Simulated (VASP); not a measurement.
# BaGa2H2 (P-3m1) in VASP: single point with r2SCAN

Aim: the single point of BaGa2H2 with r2SCAN.

All numbers are computed with VASP 6.6.1; they aren't measurements. Logs are shortened: lines on timing, memory, paths and dates and some standing lists are left out, and cuts for length are marked.

**1. The cell of the first run**

Symmetry: P-3m1, No. 164, trigonal system. The conventional cell has a = 4.513 Å, b = 4.513 Å, c = 4.962 Å, α = 90.00°, β = 90.00°, γ = 120.00°. Within 2.2 Å of H (site symmetry 3m) lie 1 Ga at 1.67 Å. Ba (site symmetry -3m) has 6 H at 2.69 Å and 6 Ga at 3.49 Å within 3.5 Å. Ga (site symmetry 3m) has 1 H at 1.67 Å within 2.2 Å.

**2. Single point, r2SCAN**

POSCAR

```
BaGa2H2
1.0
    2.2565307842      3.9084259672      0.0000000000
   -2.2565307842      3.9084259672      0.0000000000
    0.0000000000      0.0000000000      4.9615749952
H Ba Ga
2 1 2
Direct
    0.3333333333      0.3333333333      0.1310938389
    0.6666666667      0.6666666667      0.8689061611
    0.0000000000      0.0000000000      0.0000000000
    0.3333333333      0.3333333333      0.4681919149
    0.6666666667      0.6666666667      0.5318080851
```

INCAR.step1

```
SYSTEM = BaGa2H2
ALGO     = Normal         ! electronic algorithm
EDIFF    = 1E-4           ! SCF threshold, eV
ENCUT    = 520            ! plane-wave cutoff, eV
GGA      = PE             ! functional
ISMEAR   = -1             ! smearing method
LASPH    = .True.         ! aspherical terms in the spheres
LCHARG   = .False.        ! write CHGCAR
LREAL    = .False.        ! projectors in reciprocal space
LWAVE    = .True.         ! write WAVECAR
NBANDS   = 27             ! bands
NELM     = 100            ! most SCF steps
PREC     = Accurate       ! precision mode
SIGMA    = 0.1            ! smearing width, eV
```

INCAR.step2

```
SYSTEM = BaGa2H2
ALGO     = Normal         ! electronic algorithm
EDIFF    = 1E-6           ! SCF threshold, eV
ENCUT    = 520            ! plane-wave cutoff, eV
ISIF     = 2              ! what is computed and relaxed
ISMEAR   = -1             ! smearing method
ISTART   = 1            
LASPH    = .True.         ! aspherical terms in the spheres
LCHARG   = .True.         ! write CHGCAR
LELF     = .True.         ! ELF
LMIXTAU  = .True.       
LREAL    = .False.        ! projectors in reciprocal space
LVHAR    = .True.       
LWAVE    = .False.        ! write WAVECAR
METAGGA  = R2SCAN         ! meta-GGA
NBANDS   = 27             ! bands
NELM     = 100            ! most SCF steps
PREC     = Accurate       ! precision mode
SIGMA    = 0.1            ! smearing width, eV
```

KPOINTS

```
k-points
0
Gamma
  7 7 6
  0 0 0
```

Potentials or basis: VASP PAW PBE potentials, release 64 (H, Ba_sv, Ga_d).

Started as:

```sh
$ cat potpaw_PBE.64/H/POTCAR potpaw_PBE.64/Ba_sv/POTCAR potpaw_PBE.64/Ga_d/POTCAR > POTCAR
$ cp INCAR.step1 INCAR
$ mpirun -np 1 vasp_std > vasp.out
$ cp INCAR.step2 INCAR
$ mpirun -np 1 vasp_std > vasp.out
```

OUTCAR:

```text
SYSTEM = BaGa2H2
   EDIFF = 1E-6
   ENCUT = 520
   ISIF = 2
   ISMEAR = -1
   ISTART = 1
   LASPH = .True.
   LREAL = .False.
   METAGGA = R2SCAN
   NELM = 100
   PREC = Accurate

 ion  position               nearest neighbor table
   1  0.333  0.333  0.131-   4 1.67   3 2.69   3 2.69   3 2.69
   2  0.667  0.667  0.869-   5 1.67   3 2.69   3 2.69   3 2.69
   3  0.000  0.000  0.000-   1 2.69   2 2.69   2 2.69   2 2.69   1 2.69   1 2.69   4 3.49   5 3.49
                             5 3.49   4 3.49   5 3.49   4 3.49   5 3.71   4 3.71   4 3.71   5 3.71
   4  0.333  0.333  0.468-   1 1.67   5 2.62   5 2.62   5 2.62   3 3.49   3 3.49   3 3.49   3 3.71
                             3 3.71   3 3.71
   5  0.667  0.667  0.532-   2 1.67   4 2.62   4 2.62   4 2.62   3 3.49   3 3.49   3 3.49   3 3.71
                             3 3.71   3 3.71

  LATTYP: Found a hexagonal cell.
 ALAT       =     4.5130615685
 C/A-ratio  =     1.0993811894

  Lattice vectors:

 A1 = (   2.2565307842,  -3.9084259672,   0.0000000000)
 A2 = (   2.2565307842,   3.9084259672,   0.0000000000)
 A3 = (   0.0000000000,   0.0000000000,   4.9615749952)

Analysis of symmetry for initial positions (statically):
=====================================================================
 Subroutine PRICEL returns:
 Original cell was already a primitive cell.

 Routine SETGRP: Setting up the symmetry group for a
 hexagonal supercell.

 Subroutine GETGRP returns: Found 12 space group operations
 (whereof 12 operations were pure point group operations)
 out of a pool of 24 trial point group operations.

The static configuration has the point symmetry D_3d.

Analysis of symmetry for dynamics (positions and initial velocities):
=====================================================================
 Subroutine PRICEL returns:
 Original cell was already a primitive cell.

 Routine SETGRP: Setting up the symmetry group for a
 hexagonal supercell.

 Subroutine GETGRP returns: Found 12 space group operations
 (whereof 12 operations were pure point group operations)
 out of a pool of 24 trial point group operations.

The dynamic configuration has the point symmetry D_3d.

 Subroutine INISYM returns: Found 12 space group operations
 (whereof 12 operations are pure point group operations),
 and found     1 'primitive' translations

----------------------------------------------------------------------------------------

                                     Primitive cell

  volume of cell :      87.5171

  direct lattice vectors                    reciprocal lattice vectors
     2.256530784  3.908425967  0.000000000     0.221579073  0.127928738  0.000000000
    -2.256530784  3.908425967  0.000000000    -0.221579073  0.127928738  0.000000000
     0.000000000  0.000000000  4.961574995     0.000000000  0.000000000  0.201548904

  length of vectors
     4.513061569  4.513061569  4.961574995     0.255857475  0.255857475  0.201548904

  position of ions in fractional coordinates (direct lattice)
     0.333333333  0.333333333  0.131093839
     0.666666667  0.666666667  0.868906161
     0.000000000  0.000000000  0.000000000
     0.333333333  0.333333333  0.468191915
     0.666666667  0.666666667  0.531808085

  ion indices of the primitive-cell ions
   primitive index   ion index
                 1           1
                 2           2
                 3           3
                 4           4
                 5           5

----------------------------------------------------------------------------------------

 KPOINTS: k-points

Automatic generation of k-mesh.
 Grid dimensions read from file:
 generate k-points for:    7    7    6

 Generating k-lattice:

  Cartesian coordinates                     Fractional coordinates (reciprocal lattice)
     0.031654153  0.018275534  0.000000000     0.142857143  0.000000000  0.000000000
    -0.031654153  0.018275534  0.000000000     0.000000000  0.142857143  0.000000000
     0.000000000  0.000000000  0.033591484     0.000000000  0.000000000  0.166666667

  Length of vectors
     0.036551068  0.036551068  0.033591484

  Shift w.r.t. Gamma in fractional coordinates (k-lattice)
     0.000000000  0.000000000  0.000000000

 Subroutine IBZKPT returns following result:
 ===========================================

 Found     40 irreducible k-points:

 Following reciprocal coordinates:
            Coordinates               Weight
  0.000000  0.000000  0.000000      1.000000
  0.142857 -0.000000  0.000000      6.000000
  0.285714 -0.000000  0.000000      6.000000
  0.428571  0.000000  0.000000      6.000000
  0.285714  0.142857  0.000000      6.000000
  0.428571  0.142857  0.000000     12.000000
[... 16 lines left out ...]
  0.142857  0.142857  0.333333      6.000000
  0.285714 -0.000000  0.333333      6.000000
 [... further k-points ...]
   k-points           NKPTS =     40   k-points in BZ     NKDIM =     40   number of bands    NBANDS=     27
   number of dos      NEDOS =    301   number of ions     NIONS =      5
   total plane-waves  NPLWV =  51840
   dimension x,y,z NGX =    36 NGY =   36 NGZ =   40
   dimension x,y,z NGXF=    72 NGYF=   72 NGZF=   80
   ions per type =               2   1   2
   NGX,Y,Z   is equivalent  to a cutoff of  13.26, 13.26, 13.40 a.u.
   NGXF,Y,Z  is equivalent  to a cutoff of  26.52, 26.52, 26.81 a.u.
 SYSTEM =  BaGa2H2
   PREC   = accura    normal or accurate (medium, high low for compatibility)
   ISTART =      1    job   : 0-new  1-cont  2-samecut
   ICHARG =      0    charge: 1-file 2-atom 10-const
   ISPIN  =      1    spin polarized calculation?
   LNONCOLLINEAR =      F non collinear calculations
   LSORBIT =      F    spin-orbit coupling
   LASPH  =      T    aspherical Exc in radial PAW
   ENCUT  =  520.0 eV  38.22 Ry    6.18 a.u.   8.39  8.39  9.23*2*pi/ulx,y,z
   NELM   =    100;   NELMIN=  2; NELMDL=  0     # of ELM steps
   EDIFF  = 0.1E-05   stopping-criterion for ELM
   LREAL  =      F    real-space projection
   EDIFFG = 0.1E-04   stopping-criterion for IOM
   NSW    =      0    number of steps for IOM
   IBRION =     -1    ionic relax: 0-MD 1-quasi-New 2-CG
   NFREE  =      0    steps in history (QN), initial steepest desc. (CG)
   ISIF   =      2    stress and relaxation
   ISYM   =      2    0-nonsym 1-usesym 2-fastsym
   POTIM  = 0.5000    time-step for ionic-motion
   TEBEG  =    0.0;   TEEND  =   0.0 temperature during run
   PSTRESS=    0.0 pullay stress
   NELECT =      38.0000    total number of electrons
   NUPDOWN=      -1.0000    fix difference up-down
   EMIN   =  10.00;   EMAX   =-10.00  energy-range for DOS
   EFERMI =   0.00;   METHOD = LEGACY
   ISMEAR =    -1;   SIGMA  =   0.10  broadening in eV -4-tet -1-fermi 0-gaus
   EFERMI_NEDOS =   21; number of points for ismear=-14 and -15
   IALGO  =     38    algorithm
   IMIX   =      4    mixing-type and parameters
     AMIX     =   0.40;   BMIX     =  1.00
     AMIX_MAG =   1.60;   BMIX_MAG =  1.00
  volume/ion in A,a.u.               =      17.50       118.12
  Fermi-wavevector in a.u.,A,eV,Ry     =   1.239667  2.342631 20.909092  1.536775
  Thomas-Fermi vector in A             =   2.374141
   LORBIT       =      0    0 simple, 1 ext, 2 COOP (PROOUT), +10 PAW based schemes
   METAGGA = R2SCAN    functional components
   LHFCALC =     F    Hartree Fock is set to
   AEXX    =    0.0000 exact exchange contribution
   IVDW    =     0    specifies the selected vdW correction
   LEPSILON=     F    determine dielectric tensor
   LRPA    =     F    only Hartree local field effects (RPA)
 non-spin polarized calculation
  energy-cutoff  :      520.00
  volume of cell :       87.52
 maximum number of plane-waves:      2389
 NGX is ok and might be reduce to    36
   NGX = 17   NGY = 17   NGZ = 19

 number of electron      38.0000002 magnetization

 Free energy of the ion-electron system (eV)
  ---------------------------------------------------
  ext. energy  EPLUGINS =         0.00000000
  ---------------------------------------------------
  free energy    TOTEN  =       -58.89971585 eV

  energy without entropy =      -58.89112354  energy(sigma->0) =      -58.89541969

 E-fermi :   3.7488     XC(G=0): -10.3682

 val. band max:        3.7467481658   @ k =   0.0000   0.0000   0.3333
 cond. band min:       4.0009134826   @ k =   0.0000   0.0000   0.5000
 fundamental gap:      0.2541653168
 Fermi energy:         3.7488120241

 k-point     1 :       0.0000    0.0000    0.0000
  band No.  band energies     occupation
      1     -25.3278      2.00000
      2     -11.6181      2.00000
      3     -11.4776      2.00000
      4     -11.4776      2.00000
      5     -11.4736      2.00000
      6     -11.4736      2.00000
[... 19 lines left out ...]
     26       8.0423      0.00000
     27       8.0424      0.00000

 k-point     2 :       0.1429   -0.0000    0.0000
  band No.  band energies     occupation
      1     -25.3215      2.00000
      2     -11.6169      2.00000
      3     -11.5152      2.00000
      4     -11.5082      2.00000
      5     -11.4659      2.00000
      6     -11.4625      2.00000
[... 19 lines left out ...]
     26       8.4568      0.00000
     27       9.2515      0.00000

 k-point     3 :       0.2857   -0.0000    0.0000
  band No.  band energies     occupation
      1     -25.3073      2.00000
      2     -11.6146      2.00000
      3     -11.5629      2.00000
      4     -11.5423      2.00000
      5     -11.4738      2.00000
      6     -11.4547      2.00000
[... 594 lines left out ...]
      1     -25.3176      2.00000
      2     -11.6077      2.00000
      3     -11.5200      2.00000
      4     -11.5108      2.00000
      5     -11.4676      2.00000
      6     -11.4627      2.00000
[... 19 lines left out ...]
     26       9.8156      0.00000
     27      10.8828      0.00000

 k-point    24 :       0.2857   -0.0000    0.3333
  band No.  band energies     occupation
      1     -25.3038      2.00000
      2     -11.6041      2.00000
      3     -11.5592      2.00000
      4     -11.5464      2.00000
      5     -11.4809      2.00000
      6     -11.4553      2.00000
[... 19 lines left out ...]
     26       9.5927      0.00000
     27      11.1398      0.00000

 [... further k-points ...]

------------------------ aborting loop because EDIFF is reached ----------------------------------------

  FORCE on cell =-STRESS in cart. coord.  units (eV):
  Direction    XX          YY          ZZ          XY          YZ          ZX
  --------------------------------------------------------------------------------------
  -------------------------------------------------------------------------------------
  Total        0.2355627      0.2355627      0.2645368     -0.0000000      0.0000000      0.0000000
  in kB        4.3124541      4.3124541      4.8428829     -0.0000000      0.0000000      0.0000000
  external PRESSURE =       4.4892637 kB  Pullay stress =       0.0000000 kB

 VOLUME and BASIS-vectors are now :
 -----------------------------------------------------------------------------
  energy-cutoff  :      520.00
  volume of cell :       87.52
      direct lattice vectors                 reciprocal lattice vectors
     2.256530784  3.908425967  0.000000000     0.221579073  0.127928738  0.000000000
    -2.256530784  3.908425967  0.000000000    -0.221579073  0.127928738  0.000000000
     0.000000000  0.000000000  4.961574995     0.000000000  0.000000000  0.201548904

 POSITION                                       TOTAL-FORCE (eV/Angst)
 -----------------------------------------------------------------------------------
      0.00000      2.60562      0.65043         0.000000      0.000000     -0.000049
      0.00000      5.21123      4.31114         0.000000      0.000000      0.000049
      0.00000      0.00000      0.00000         0.000000      0.000000      0.000000
      0.00000      2.60562      2.32297         0.000000      0.000000      0.018508
      0.00000      5.21123      2.63861        -0.000000     -0.000000     -0.018508
 -----------------------------------------------------------------------------------
    total drift:                               -0.000000      0.000000     -0.000000

  FREE ENERGIE OF THE ION-ELECTRON SYSTEM (eV)
  ---------------------------------------------------
  free  energy   TOTEN  =       -58.8997158452 eV

  energy  without entropy=      -58.8911235361  energy(sigma->0) =      -58.89541969
```

Run time: 5.5 min. Hardware: 1 thread of AMD EPYC 7R13 (Zen 3), shared host; peak memory 0.26 GiB.

What came out:

- Free energy: -58.8997 eV
- Pressure: 0.4 GPa
- Largest force: 0.019 eV/Å
- Band gap on the k mesh: zero (band 19 reaches 4.08 eV, above the bottom of band 20 at 3.71 eV)

Forces in eV/Å, atoms in the order of the input:
```
H    0.000  0.000  0.000
H    0.000  0.000  0.000
Ba   0.000  0.000  0.000
Ga   0.000  0.000  0.019
Ga   0.000  0.000 -0.019
```

Caveat: the PAW data sets were made with another functional, which shifts forces and pressure a little; spin-orbit coupling is left out, which moves the levels of the heavy elements.
